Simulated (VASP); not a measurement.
# CdAu (P-6m2) in VASP: further runs, part 3 of 3

VASP 6.6.1. The steps go on from the part before.

### 6 Single point, PBEsol

This run uses another cell than the first one, of 20.15 Å³/atom.

Contents of INCAR:

```
ALGO = Fast ; EDIFF = 1E-6
ENCUT = 520 ; GGA = PS
ISIF = 2 ; ISMEAR = 0
LASPH = T ; LCHARG = F
LREAL = F ; LWAVE = F
NBANDS = 18 ; NELM = 80
PREC = Accurate ; SIGMA = 0.15
```

Contents of KPOINTS:

```
k-points
0
Gamma
  18 18 10
```

Contents of POSCAR:

```
CdAu
1.0
    3.1803000000      0.0000000000      0.0000000000
   -1.5901500000      2.7542205917      0.0000000000
    0.0000000000      0.0000000000      4.6015363125
Cd Au
1 1
Direct
    0.0000000000      0.0000000000      0.0000000000
    0.3333333333      0.6666666667      0.5000000000
```

Potentials or basis: VASP PAW PBE potentials, release 64 (Cd, Au).

Run with:

```bash
$ cat potpaw_PBE.64/Cd/POTCAR potpaw_PBE.64/Au/POTCAR > POTCAR
$ mpirun -np 1 vasp_std > vasp.out
```

OUTCAR:

```text
EDIFF = 1E-6
   ENCUT = 520
   GGA = PS
   ISIF = 2
   ISMEAR = 0
   LASPH = T
   LREAL = F
   NELM = 80
   PREC = Accurate

 ion  position               nearest neighbor table
   1  0.000  0.000  0.000-   2 2.94   2 2.94   2 2.94   2 2.94   2 2.94   2 2.94
   2  0.333  0.667  0.500-   1 2.94   1 2.94   1 2.94   1 2.94   1 2.94   1 2.94

  LATTYP: Found a hexagonal cell.
 ALAT       =     3.1803000000
 C/A-ratio  =     1.4468874988

  Lattice vectors:

 A1 = (   3.1803000000,   0.0000000000,   0.0000000000)
 A2 = (  -1.5901500000,   2.7542205917,   0.0000000000)
 A3 = (   0.0000000000,   0.0000000000,   4.6015363125)

Analysis of symmetry for initial positions (statically):
=====================================================================
 Subroutine PRICEL returns:
 Original cell was already a primitive cell.

 Routine SETGRP: Setting up the symmetry group for a
 hexagonal supercell.

 Subroutine GETGRP returns: Found 12 space group operations
 (whereof 12 operations were pure point group operations)
 out of a pool of 24 trial point group operations.

The static configuration has the point symmetry D_3h.

Analysis of symmetry for dynamics (positions and initial velocities):
=====================================================================
 Subroutine PRICEL returns:
 Original cell was already a primitive cell.

 Routine SETGRP: Setting up the symmetry group for a
 hexagonal supercell.

 Subroutine GETGRP returns: Found 12 space group operations
 (whereof 12 operations were pure point group operations)
 out of a pool of 24 trial point group operations.

The dynamic configuration has the point symmetry D_3h.

 Subroutine INISYM returns: Found 12 space group operations
 (whereof 12 operations are pure point group operations),
 and found     1 'primitive' translations

[... 109 lines left out ...]
   ISMEAR =     0;   SIGMA  =   0.15  broadening in eV -4-tet -1-fermi 0-gaus
   EFERMI_NEDOS =   21; number of points for ismear=-14 and -15
   IALGO  =     68    algorithm
   IMIX   =      4    mixing-type and parameters
     AMIX     =   0.40;   BMIX     =  1.00
     AMIX_MAG =   1.60;   BMIX_MAG =  1.00
  volume/ion in A,a.u.               =      20.15       136.00
  Fermi-wavevector in a.u.,A,eV,Ry     =   1.357878  2.566018 25.086882  1.843834
  Thomas-Fermi vector in A             =   2.484759
   LORBIT       =      0    0 simple, 1 ext, 2 COOP (PROOUT), +10 PAW based schemes
   GGA     = PS    functional components
   LHFCALC =     F    Hartree Fock is set to
   AEXX    =    0.0000 exact exchange contribution
   IVDW    =     0    specifies the selected vdW correction
   LEPSILON=     F    determine dielectric tensor
   LRPA    =     F    only Hartree local field effects (RPA)
 non-spin polarized calculation
 RMM-DIIS sequential band-by-band and
 Gauss-broadening in eV      SIGMA  =   0.15
  energy-cutoff  :      520.00
  volume of cell :       40.31
 maximum number of plane-waves:      1104
 NGX is ok and might be reduce to    24
   NGX = 11   NGY = 11   NGZ = 17

 number of electron      22.9999996 magnetization

 Free energy of the ion-electron system (eV)
  ---------------------------------------------------
  ext. energy  EPLUGINS =         0.00000000
  ---------------------------------------------------
  free energy    TOTEN  =        -5.26511646 eV

  energy without entropy =       -5.25818397  energy(sigma->0) =       -5.26165021

 E-fermi :   4.9818     XC(G=0): -11.7384

 val. band max:        4.9708341446   @ k =   0.4444   0.1111   0.4000
 cond. band min:       4.9918520747   @ k =   0.2222   0.1111   0.2000
 fundamental gap:      0.0210179300
 Fermi energy:         4.9818487344

 k-point     1 :       0.0000    0.0000    0.0000
  band No.  band energies     occupation
      1      -4.1156      2.00000
      2      -3.8777      2.00000
      3      -3.7463      2.00000
      4      -3.7463      2.00000
      5      -3.3647      2.00000
      6      -3.3647      2.00000
[... 481 lines left out ...]
      5      -3.1684      2.00000
      6      -0.2932      2.00000
[... 10 lines left out ...]
     17      14.4717      0.00000
     18      17.9707      0.00000

 [... further k-points ...]

------------------------ aborting loop because EDIFF is reached ----------------------------------------

  FORCE on cell =-STRESS in cart. coord.  units (eV):
  Direction    XX          YY          ZZ          XY          YZ          ZX
  --------------------------------------------------------------------------------------
  -------------------------------------------------------------------------------------
  Total       -1.7989392     -1.7989392     -2.0727204      0.0000000      0.0000000      0.0000000
  in kB      -71.5084552    -71.5084552    -82.3913536      0.0000000      0.0000000      0.0000000
  external PRESSURE =     -75.1360880 kB  Pullay stress =       0.0000000 kB

 VOLUME and BASIS-vectors are now :
 -----------------------------------------------------------------------------
  energy-cutoff  :      520.00
  volume of cell :       40.31
      direct lattice vectors                 reciprocal lattice vectors
     3.180300000  0.000000000  0.000000000     0.314435745  0.181539562  0.000000000
    -1.590150000  2.754220592  0.000000000     0.000000000  0.363079124  0.000000000
     0.000000000  0.000000000  4.601536313     0.000000000  0.000000000  0.217318724

 POSITION                                       TOTAL-FORCE (eV/Angst)
 -----------------------------------------------------------------------------------
      0.00000      0.00000      0.00000        -0.000000      0.000000      0.000000
     -0.00000      1.83615      2.30077         0.000000     -0.000000      0.000000
 -----------------------------------------------------------------------------------
    total drift:                               -0.000000      0.000000     -0.000000

  FREE ENERGIE OF THE ION-ELECTRON SYSTEM (eV)
  ---------------------------------------------------
  free  energy   TOTEN  =        -5.2651164603 eV

  energy  without entropy=       -5.2581839672  energy(sigma->0) =       -5.26165021
```

Run time: 62 s. Hardware: 1 thread of Intel Xeon Platinum 8124M at 3.00GHz (Skylake/Cascade Lake), shared host; peak memory 0.29 GiB.

Results:

```
Free energy            : -5.2651 eV
Pressure               : -7.5 GPa
Band gap on the k mesh : zero (an odd number of electrons rules out a gap without spin polarisation)
```

Stress tensor (GPa, compression positive):
```
-7.15  0.00  0.00
 0.00 -7.15  0.00
 0.00  0.00 -8.24
```

Levels at points of the mesh, in eV from the Fermi level:
```
           k point  band 9  band 10  band 11  band 12  band 13  band 14  band 15  band 16
(0.00, 0.00, 0.00)   -4.02    -3.24    -3.24    -0.66     2.18    12.82    12.82    13.02
(0.50, 0.00, 0.00)   -3.33    -2.47    -2.17    -0.59     5.28     5.41     6.32     6.89
(0.00, 0.00, 0.50)   -3.91    -3.91    -3.28    -3.28    10.49    11.34    13.24    13.46
(0.50, 0.00, 0.50)   -3.46    -2.47    -1.25    -0.28     1.25     1.82     9.80    10.36
```

Caveat: the cell stands under tension; the PAW data sets were made with another functional, which shifts forces and pressure a little; spin-orbit coupling is left out, which moves the levels of the heavy elements.

### 7 Summary

```tsv
potentials or basis	cell	cutoff (eV)	gap on the mesh (eV)	pressure (GPa)
VASP PAW PBE potentials, release 64 (Cd, Au)	a = 3.180, b = 3.180, c = 4.233 Å, angles 90.0, 90.0, 120.0°, 2 atoms	520	none	2.6
VASP PAW PBE potentials, release 64 (Cd, Au)	a = 2.978, b = 2.978, c = 4.847 Å, angles 90.0, 90.0, 120.0°, 2 atoms	520	none	-2.4
VASP PAW PBE potentials, release 64 (Cd, Au)	a = 3.029, b = 3.029, c = 4.724 Å, angles 90.0, 90.0, 120.0°, 2 atoms	520	none	-2.9
VASP PAW PBE potentials, release 64 (Cd_sv_GW, Au_sv_GW)	a = 2.928, b = 2.928, c = 4.356 Å, angles 90.0, 90.0, 120.0°, 2 atoms	540	none	19.0
VASP PAW PBE potentials, release 64 (Cd, Au)	a = 3.180, b = 3.180, c = 4.602 Å, angles 90.0, 90.0, 120.0°, 2 atoms	520	none	-7.5
```

Alike in all rows: task single point; level PBEsol; no spin polarisation; k mesh 18 × 18 × 10; smearing gaussian 0.15 eV.

Caveats: the PAW data sets were made with another functional, which shifts forces and pressure a little; spin-orbit coupling is left out, which moves the levels of the heavy elements; the cell stands under pressure (at least some runs); the cell stands under tension (at least some runs).

Absolute energies hang on the potentials; compare differences alone.
